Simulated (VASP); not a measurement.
# CaHg (P1) in VASP: a series of runs, part 2 of 2

VASP 6.6.1.

### Step 5. Single point, PBEsol

Contents of INCAR:

```
SYSTEM = CaHg
PREC = Accurate ; ENCUT = 520
EDIFF = 1E-6 ; ISMEAR = 1
SIGMA = 0.01 ; LREAL = .False.
LASPH = .True. ; NELM = 80
ALGO = Normal ; ISIF = 2
LWAVE = .False. ; LCHARG = .False.
GGA = PS ; NBANDS = 18
```

Contents of KPOINTS:

```
Automatic mesh
0
Gamma
  3 3 3
  0 0 0
```

Contents of POSCAR:

```
CaHg
1.0
    3.7546550000      0.0000000000      0.0000000000
    0.0000000000      3.7546550000      0.0000000000
    0.0000000000      0.0000000000      3.7546550000
Ca Hg
1 1
Direct
   -0.0054953446      0.0128949620     -0.0299380596
    0.5010979771      0.4974236090      0.5059815953
```

Potentials or basis: VASP PAW PBE potentials, release 64 (Ca_sv, Hg).

The run is started by

```console
cat potpaw_PBE.64/Ca_sv/POTCAR potpaw_PBE.64/Hg/POTCAR > POTCAR
mpirun -np 1 vasp_std > vasp.out
```

OUTCAR:

```text
SYSTEM = CaHg
   PREC = Accurate
   ENCUT = 520
   EDIFF = 1E-6
   ISMEAR = 1
   LREAL = .False.
   LASPH = .True.
   NELM = 80
   ISIF = 2
   GGA = PS

 ion  position               nearest neighbor table
   1  0.995  0.013  0.970-   2 3.13   2 3.16   2 3.20   2 3.22   2 3.28   2 3.31   2 3.35   2 3.38

   2  0.501  0.497  0.506-   1 3.13   1 3.16   1 3.20   1 3.22   1 3.28   1 3.31   1 3.35   1 3.38

  LATTYP: Found a simple cubic cell.
 ALAT       =     3.7546550000

  Lattice vectors:

 A1 = (   3.7546550000,   0.0000000000,   0.0000000000)
 A2 = (   0.0000000000,   3.7546550000,   0.0000000000)
 A3 = (   0.0000000000,   0.0000000000,   3.7546550000)

Analysis of symmetry for initial positions (statically):
=====================================================================
 Subroutine PRICEL returns:
 Original cell was already a primitive cell.

 Routine SETGRP: Setting up the symmetry group for a
 simple cubic supercell.

 Subroutine GETGRP returns: Found  1 space group operations
 (whereof  1 operations were pure point group operations)
 out of a pool of 48 trial point group operations.

The static configuration has the point symmetry C_1 .
[... 148 lines left out ...]

  energy without entropy =       -3.25134859  energy(sigma->0) =       -3.25225267

 E-fermi :   3.1909     XC(G=0):  -9.9158

 val. band max:        3.1895699235   @ k =   0.3333  -0.3333   0.3333
 cond. band min:       3.1916125931   @ k =   0.3333  -0.3333   0.3333
 fundamental gap:      0.0020426696
 Fermi energy:         3.1909077301

 k-point     1 :       0.0000    0.0000    0.0000
  band No.  band energies     occupation
      1     -37.7313      2.00000
      2     -18.8044      2.00000
      3     -18.7955      2.00000
      4     -18.7865      2.00000
      5      -4.3711      2.00000
      6      -4.3461      2.00000
[... 271 lines left out ...]
      5      -4.1787      2.00000
      6      -4.1289      2.00000
[... 10 lines left out ...]
     17       9.5679      0.00000
     18       9.5757      0.00000

------------------------ aborting loop because EDIFF is reached ----------------------------------------

  FORCE on cell =-STRESS in cart. coord.  units (eV):
  Direction    XX          YY          ZZ          XY          YZ          ZX
  --------------------------------------------------------------------------------------
  -------------------------------------------------------------------------------------
  Total        0.0744480      0.2154935      0.3058582     -0.0091676     -0.1079194      0.0525939
  in kB        2.2534801      6.5228098      9.2580726     -0.2774954     -3.2666289      1.5919723
  external PRESSURE =       6.0114541 kB  Pullay stress =       0.0000000 kB

 VOLUME and BASIS-vectors are now :
 -----------------------------------------------------------------------------
  energy-cutoff  :      520.00
  volume of cell :       52.93
      direct lattice vectors                 reciprocal lattice vectors
     3.754655000  0.000000000  0.000000000     0.266336055  0.000000000  0.000000000
     0.000000000  3.754655000  0.000000000     0.000000000  0.266336055  0.000000000
     0.000000000  0.000000000  3.754655000     0.000000000  0.000000000  0.266336055

 POSITION                                       TOTAL-FORCE (eV/Angst)
 -----------------------------------------------------------------------------------
      3.73402      0.04842      3.64225         0.038472     -0.091231      0.226439
      1.88145      1.86765      1.89979        -0.038472      0.091231     -0.226439
 -----------------------------------------------------------------------------------
    total drift:                               -0.000266     -0.000002     -0.000061

  FREE ENERGIE OF THE ION-ELECTRON SYSTEM (eV)
  ---------------------------------------------------
  free  energy   TOTEN  =        -3.2527047124 eV

  energy  without entropy=       -3.2513485872  energy(sigma->0) =       -3.25225267
```

OSZICAR:

```text
N       E                     dE             d eps       ncg     rms          rms(c)
DAV:   1     0.171664693439E+03    0.17166E+03   -0.10955E+04   504   0.119E+03
DAV:   2     0.167568930637E+01   -0.16999E+03   -0.16498E+03   538   0.321E+02
DAV:   3    -0.352960203738E+01   -0.52053E+01   -0.51526E+01   760   0.558E+01
DAV:   4    -0.366796908340E+01   -0.13837E+00   -0.13796E+00   610   0.650E+00
DAV:   5    -0.367013069777E+01   -0.21616E-02   -0.21608E-02   672   0.801E-01    0.394E+00
DAV:   6    -0.326845841690E+01    0.40167E+00   -0.13449E+00   640   0.944E+00    0.282E+00
DAV:   7    -0.326384715342E+01    0.46113E-02   -0.16703E-01   570   0.194E+00    0.167E+00
DAV:   8    -0.325719305573E+01    0.66541E-02   -0.89451E-02   640   0.679E-01    0.112E+00
DAV:   9    -0.325327569059E+01    0.39174E-02   -0.39498E-02   548   0.744E-01    0.275E-01
DAV:  10    -0.325276366473E+01    0.51203E-03   -0.21164E-03   696   0.155E-01    0.119E-01
DAV:  11    -0.325273554983E+01    0.28115E-04   -0.76556E-04   552   0.718E-02    0.837E-02
DAV:  12    -0.325269262638E+01    0.42923E-04   -0.15619E-04   554   0.378E-02    0.271E-02
DAV:  13    -0.325270150149E+01   -0.88751E-05   -0.18901E-05   632   0.229E-02    0.184E-02
DAV:  14    -0.325270454496E+01   -0.30435E-05   -0.54913E-06   540   0.142E-02    0.904E-03
DAV:  15    -0.325270471238E+01   -0.16741E-06   -0.57994E-06   516   0.964E-03
   1 F= -.32527047E+01 E0= -.32522527E+01  d E =-.135613E-02
```

Run time: 15 s. Hardware: 1 thread of Intel Xeon Platinum 8375C at 2.90GHz (Ice Lake), shared host; peak memory 0.16 GiB.

What came out:

```
Free energy            : -3.2527 eV
Pressure               : 0.6 GPa
Largest force          : 0.247 eV/Å
Band gap on the k mesh : none (metal or under the smearing width)
```

Forces in eV/Å, atoms in the order of the input:
```
Ca   0.038 -0.091  0.226
Hg  -0.038  0.091 -0.226
```

Stress tensor (GPa, compression positive):
```
 0.23 -0.03  0.16
-0.03  0.65 -0.33
 0.16 -0.33  0.93
```

Levels at points of the mesh, in eV from the Fermi level:
```csv
k point,band 8,band 9,band 10,band 11,band 12,band 13,band 14,band 15
"(0.00, 0.00, 0.00)",-7.06,-7.04,-7.04,1.75,1.83,4.32,4.34,4.50
```

Caveat: the k mesh is coarse (spacing up to 0.56 Å⁻¹), so the values aren't converged; the PAW data sets were made with another functional, which shifts forces and pressure a little.
